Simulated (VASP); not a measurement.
# LaHg2 (P-3m1) in VASP: a series of runs

Runs on LaHg2. Level: PBEsol. Tasks: electric field gradients.

All numbers are computed with VASP 6.6.1; they aren't measurements. Logs are shortened: lines on timing, memory, paths and dates and some standing lists are left out, and cuts for length are marked.

### 1 The cell of the first run

Symmetry: P-3m1, No. 164, trigonal system. The conventional cell has a = 4.893 Å, b = 4.893 Å, c = 3.601 Å, α = 90.00°, β = 90.00°, γ = 120.00°. La (site symmetry -3m) has 12 Hg at 3.26 to 3.45 Å and 2 La at 3.60 Å within 4.3 Å. Hg (site symmetry 3m) has 5 Hg at 2.85 to 3.60 Å and 6 La at 3.26 to 3.45 Å within 3.8 Å.

### 2 Electric field gradients, PBEsol (24.88 Å³/atom)

Input file INCAR:

```
PREC     = Accurate       # precision mode
ENCUT    = 520            # plane-wave cutoff, eV
EDIFF    = 1E-8           # SCF threshold, eV
ISMEAR   = -1             # smearing method
SIGMA    = 0.03           # smearing width, eV
LREAL    = F              # projectors in reciprocal space
LASPH    = T              # aspherical terms in the spheres
NELM     = 100            # most SCF steps
ALGO     = Normal         # electronic algorithm
ISIF     = 2              # what is computed and relaxed
LWAVE    = F              # write WAVECAR
LCHARG   = F              # write CHGCAR
GGA      = PS             # functional
LEFG     = T            
NBANDS   = 24             # bands
```

Input file KPOINTS:

```
Automatic mesh
0
Gamma
  10 10 11
```

Input file POSCAR:

```
LaHg2
1.0
    4.8929664630      0.0000000000      0.0000000000
   -2.4464832314      4.2374332567      0.0000000000
    0.0000000000      0.0000000000      3.6006696285
La Hg
1 2
Direct
    0.0000000000      0.0000000000      0.0000000000
    0.3333333333      0.6666666667      0.4500000000
    0.6666666667      0.3333333333      0.5500000000
```

Potentials or basis: VASP PAW PBE potentials, release 64 (La, Hg).

Run with:

```console
$ cat potpaw_PBE.64/La/POTCAR potpaw_PBE.64/Hg/POTCAR > POTCAR
$ mpirun -np 1 vasp_std > vasp.out
```

OUTCAR:

```text
PREC = Accurate
   ENCUT = 520
   EDIFF = 1E-8
   ISMEAR = -1
   LREAL = F
   LASPH = T
   NELM = 100
   ISIF = 2
   GGA = PS

 ion  position               nearest neighbor table
   1  0.000  0.000  0.000-   2 3.26   3 3.26   2 3.26   3 3.26   3 3.26   2 3.26   3 3.45   2 3.45
                             2 3.45   3 3.45   3 3.45   2 3.45
   2  0.333  0.667  0.450-   3 2.85   3 2.85   3 2.85   1 3.26   1 3.26   1 3.26   1 3.45   1 3.45
                             1 3.45
   3  0.667  0.333  0.550-   2 2.85   2 2.85   2 2.85   1 3.26   1 3.26   1 3.26   1 3.45   1 3.45
                             1 3.45

  LATTYP: Found a hexagonal cell.
 ALAT       =     4.8929664630
 C/A-ratio  =     0.7358868400

  Lattice vectors:

 A1 = (   4.8929664630,   0.0000000000,   0.0000000000)
 A2 = (  -2.4464832314,   4.2374332567,   0.0000000000)
 A3 = (   0.0000000000,   0.0000000000,   3.6006696285)

Analysis of symmetry for initial positions (statically):
=====================================================================
 Subroutine PRICEL returns:
 Original cell was already a primitive cell.

 Routine SETGRP: Setting up the symmetry group for a
 hexagonal supercell.

 Subroutine GETGRP returns: Found 12 space group operations
 (whereof 12 operations were pure point group operations)
 out of a pool of 24 trial point group operations.

The static configuration has the point symmetry D_3d.

Analysis of symmetry for dynamics (positions and initial velocities):
=====================================================================
 Subroutine PRICEL returns:
 Original cell was already a primitive cell.

 Routine SETGRP: Setting up the symmetry group for a
 hexagonal supercell.

 Subroutine GETGRP returns: Found 12 space group operations
 (whereof 12 operations were pure point group operations)
 out of a pool of 24 trial point group operations.

The dynamic configuration has the point symmetry D_3d.

 Subroutine INISYM returns: Found 12 space group operations
 (whereof 12 operations are pure point group operations),
 and found     1 'primitive' translations

----------------------------------------------------------------------------------------

                                     Primitive cell

  volume of cell :      74.6549

  direct lattice vectors                    reciprocal lattice vectors
     4.892966463  0.000000000  0.000000000     0.204374996  0.117995959  0.000000000
    -2.446483231  4.237433257  0.000000000     0.000000000  0.235991918  0.000000000
     0.000000000  0.000000000  3.600669628     0.000000000  0.000000000  0.277726119

  length of vectors
     4.892966463  4.892966463  3.600669628     0.235991918  0.235991918  0.277726119

  position of ions in fractional coordinates (direct lattice)
     0.000000000  0.000000000  0.000000000
     0.333333333  0.666666667  0.450000000
     0.666666667  0.333333333  0.550000000

  ion indices of the primitive-cell ions
   primitive index   ion index
                 1           1
                 2           2
                 3           3

----------------------------------------------------------------------------------------

 KPOINTS: Automatic mesh

Automatic generation of k-mesh.
 Grid dimensions read from file:
 generate k-points for:   10   10   11

 Generating k-lattice:

  Cartesian coordinates                     Fractional coordinates (reciprocal lattice)
     0.020437500  0.011799596  0.000000000     0.100000000 -0.000000000  0.000000000
     0.000000000  0.023599192  0.000000000     0.000000000  0.100000000  0.000000000
     0.000000000  0.000000000  0.025247829     0.000000000  0.000000000  0.090909091

  Length of vectors
     0.023599192  0.023599192  0.025247829

  Shift w.r.t. Gamma in fractional coordinates (k-lattice)
     0.000000000  0.000000000  0.000000000

 Subroutine IBZKPT returns following result:
 ===========================================

 Found    124 irreducible k-points:

 Following reciprocal coordinates:
            Coordinates               Weight
  0.000000  0.000000  0.000000      1.000000
  0.100000  0.000000  0.000000      6.000000
  0.200000  0.000000  0.000000      6.000000
  0.300000 -0.000000  0.000000      6.000000
  0.400000  0.000000  0.000000      6.000000
  0.500000  0.000000  0.000000      3.000000
[... 16 lines left out ...]
  0.000000  0.400000  0.090909      6.000000
  0.500000  0.000000  0.090909      6.000000
 [... further k-points ...]
   k-points           NKPTS =    124   k-points in BZ     NKDIM =    124   number of bands    NBANDS=     24
   number of dos      NEDOS =    301   number of ions     NIONS =      3
   total plane-waves  NPLWV =  36288
   dimension x,y,z NGX =    36 NGY =   36 NGZ =   28
   dimension x,y,z NGXF=    72 NGYF=   72 NGZF=   56
   ions per type =               1   2
   NGX,Y,Z   is equivalent  to a cutoff of  12.23, 12.23, 12.93 a.u.
   NGXF,Y,Z  is equivalent  to a cutoff of  24.46, 24.46, 25.86 a.u.
 SYSTEM =  unknown system
   PREC   = accura    normal or accurate (medium, high low for compatibility)
   ISTART =      0    job   : 0-new  1-cont  2-samecut
   ICHARG =      2    charge: 1-file 2-atom 10-const
   ISPIN  =      1    spin polarized calculation?
   LNONCOLLINEAR =      F non collinear calculations
   LSORBIT =      F    spin-orbit coupling
   LASPH  =      T    aspherical Exc in radial PAW
   ENCUT  =  520.0 eV  38.22 Ry    6.18 a.u.   9.10  9.10  6.69*2*pi/ulx,y,z
   NELM   =    100;   NELMIN=  2; NELMDL= -5     # of ELM steps
   EDIFF  = 0.1E-07   stopping-criterion for ELM
   LREAL  =      F    real-space projection
   EDIFFG = 0.1E-06   stopping-criterion for IOM
   NSW    =      0    number of steps for IOM
   IBRION =     -1    ionic relax: 0-MD 1-quasi-New 2-CG
   NFREE  =      0    steps in history (QN), initial steepest desc. (CG)
   ISIF   =      2    stress and relaxation
   ISYM   =      2    0-nonsym 1-usesym 2-fastsym
   POTIM  = 0.5000    time-step for ionic-motion
   TEBEG  =    0.0;   TEEND  =   0.0 temperature during run
   PSTRESS=    0.0 pullay stress
   NELECT =      35.0000    total number of electrons
   NUPDOWN=      -1.0000    fix difference up-down
   EMIN   =  10.00;   EMAX   =-10.00  energy-range for DOS
   EFERMI =   0.00;   METHOD = LEGACY
   ISMEAR =    -1;   SIGMA  =   0.03  broadening in eV -4-tet -1-fermi 0-gaus
   EFERMI_NEDOS =   21; number of points for ismear=-14 and -15
   IALGO  =     38    algorithm
   IMIX   =      4    mixing-type and parameters
     AMIX     =   0.40;   BMIX     =  1.00
     AMIX_MAG =   1.60;   BMIX_MAG =  1.00
  volume/ion in A,a.u.               =      24.88       167.93
  Fermi-wavevector in a.u.,A,eV,Ry     =   1.271778  2.403312 22.006333  1.617420
  Thomas-Fermi vector in A             =   2.404693
   LORBIT       =      0    0 simple, 1 ext, 2 COOP (PROOUT), +10 PAW based schemes
   GGA     = PS    functional components
   LHFCALC =     F    Hartree Fock is set to
   AEXX    =    0.0000 exact exchange contribution
   IVDW    =     0    specifies the selected vdW correction
   LEPSILON=     F    determine dielectric tensor
   LRPA    =     F    only Hartree local field effects (RPA)
 non-spin polarized calculation
  energy-cutoff  :      520.00
  volume of cell :       74.65
 maximum number of plane-waves:      2027
   NGX = 19   NGY = 19   NGZ = 13

 number of electron      34.9999995 magnetization

 Free energy of the ion-electron system (eV)
  ---------------------------------------------------
  ext. energy  EPLUGINS =         0.00000000
  ---------------------------------------------------
  free energy    TOTEN  =        -8.15533296 eV

  energy without entropy =       -8.14816416  energy(sigma->0) =       -8.15174856

 E-fermi :   6.1188     XC(G=0): -11.0337

 val. band max:        6.1102429092   @ k =   0.0000   0.0000   0.0909
 cond. band min:       6.1202252964   @ k =   0.1000   0.0000   0.2727
 fundamental gap:      0.0099823873
 Fermi energy:         6.1187977754

 k-point     1 :       0.0000    0.0000    0.0000
  band No.  band energies     occupation
      1     -26.7811      2.00000
      2     -10.5402      2.00000
      3     -10.5402      2.00000
      4     -10.0290      2.00000
      5      -2.5477      2.00000
      6      -1.7022      2.00000
[... 637 lines left out ...]
     23       8.0937      0.00000
     24       8.1598      0.00000

 [... further k-points ...]

------------------------ aborting loop because EDIFF is reached ----------------------------------------

  FORCE on cell =-STRESS in cart. coord.  units (eV):
  Direction    XX          YY          ZZ          XY          YZ          ZX
  --------------------------------------------------------------------------------------
  -------------------------------------------------------------------------------------
  Total        1.5895497      1.5895497      0.1964714      0.0000000      0.0000000     -0.0000000
  in kB       34.1135027     34.1135027      4.2164953      0.0000000      0.0000000     -0.0000000
  external PRESSURE =      24.1478336 kB  Pullay stress =       0.0000000 kB

 VOLUME and BASIS-vectors are now :
 -----------------------------------------------------------------------------
  energy-cutoff  :      520.00
  volume of cell :       74.65
      direct lattice vectors                 reciprocal lattice vectors
     4.892966463  0.000000000  0.000000000     0.204374996  0.117995959  0.000000000
    -2.446483231  4.237433257  0.000000000     0.000000000  0.235991918  0.000000000
     0.000000000  0.000000000  3.600669628     0.000000000  0.000000000  0.277726119

 POSITION                                       TOTAL-FORCE (eV/Angst)
 -----------------------------------------------------------------------------------
      0.00000      0.00000      0.00000         0.000000      0.000000      0.000000
     -0.00000      2.82496      1.62030        -0.000000      0.000000      0.298839
      2.44648      1.41248      1.98037         0.000000      0.000000     -0.298839
 -----------------------------------------------------------------------------------
    total drift:                                0.000000      0.000000     -0.000000

  FREE ENERGIE OF THE ION-ELECTRON SYSTEM (eV)
  ---------------------------------------------------
  free  energy   TOTEN  =        -8.1553329553 eV

  energy  without entropy=       -8.1481641599  energy(sigma->0) =       -8.15174856

 Electric field gradients (V/A^2)
---------------------------------------------------------------------
 ion       V_xx      V_yy      V_zz      V_xy      V_xz      V_yz
---------------------------------------------------------------------
   1     -47.482   -47.482    94.964     0.000     0.000    -0.000
   2    -145.111  -145.111   290.222     0.000    -0.000     0.000
   3    -145.111  -145.111   290.222     0.000    -0.000     0.000
---------------------------------------------------------------------

 Electric field gradients after diagonalization (V/A^2)
 (convention: |V_zz| > |V_xx| > |V_yy|)
----------------------------------------------------------------------
 ion       V_xx      V_yy      V_zz     asymmetry (V_yy - V_xx)/ V_zz
----------------------------------------------------------------------
   1     -47.482   -47.482    94.964       0.000
   2    -145.111  -145.111   290.222       0.000
   3    -145.111  -145.111   290.222       0.000
----------------------------------------------------------------------

           NMR quadrupolar parameters

 Cq : quadrupolar parameter    Cq=e*Q*V_zz/h
 eta: asymmetry parameters     (V_yy - V_xx)/ V_zz
 Q  : nuclear electric quadrupole moment in mb (millibarn)
----------------------------------------------------------------------
 ion       Cq(MHz)       eta       Q (mb)
----------------------------------------------------------------------
   1       0.230       0.000       1.000
   2       0.702       0.000       1.000
   3       0.702       0.000       1.000
----------------------------------------------------------------------
```

It took 3.6 min on 1 thread of Intel Xeon Platinum 8488C (Sapphire Rapids), shared host; peak memory 0.37 GiB.

What came out:

| Item | Value |
| --- | --- |
| Free energy | -8.1553 eV |
| Pressure | 2.4 GPa |
| Largest force | 0.299 eV/Å |
| Band gap on the k mesh | zero (an odd number of electrons rules out a gap without spin polarisation) |
| Largest electric field gradient by atom | La +95.0; Hg +290.2 V/Å² |

Forces in eV/Å, atoms in the order of the input:
```
La   0.000  0.000  0.000
Hg   0.000  0.000  0.299
Hg   0.000  0.000 -0.299
```

Stress tensor (GPa, compression positive):
```
3.41 0.00 0.00
0.00 3.41 0.00
0.00 0.00 0.42
```

Electric field gradients, principal values (V/Å²):
| atom | least | middle | greatest (by size) |
| --- | --- | --- | --- |
| 1 La | -47.482 | -47.482 | 94.964 |
| 2 Hg | -145.111 | -145.111 | 290.222 |
| 3 Hg | -145.111 | -145.111 | 290.222 |

Caveat: without QUAD_EFG the Cq values of the log hold for a quadrupole moment of 1 mb, not for the nuclei; the PAW data sets were made with another functional, which shifts forces and pressure a little; spin-orbit coupling is left out, which moves the levels of the heavy elements.

(Part 1 of 2 ends here.)
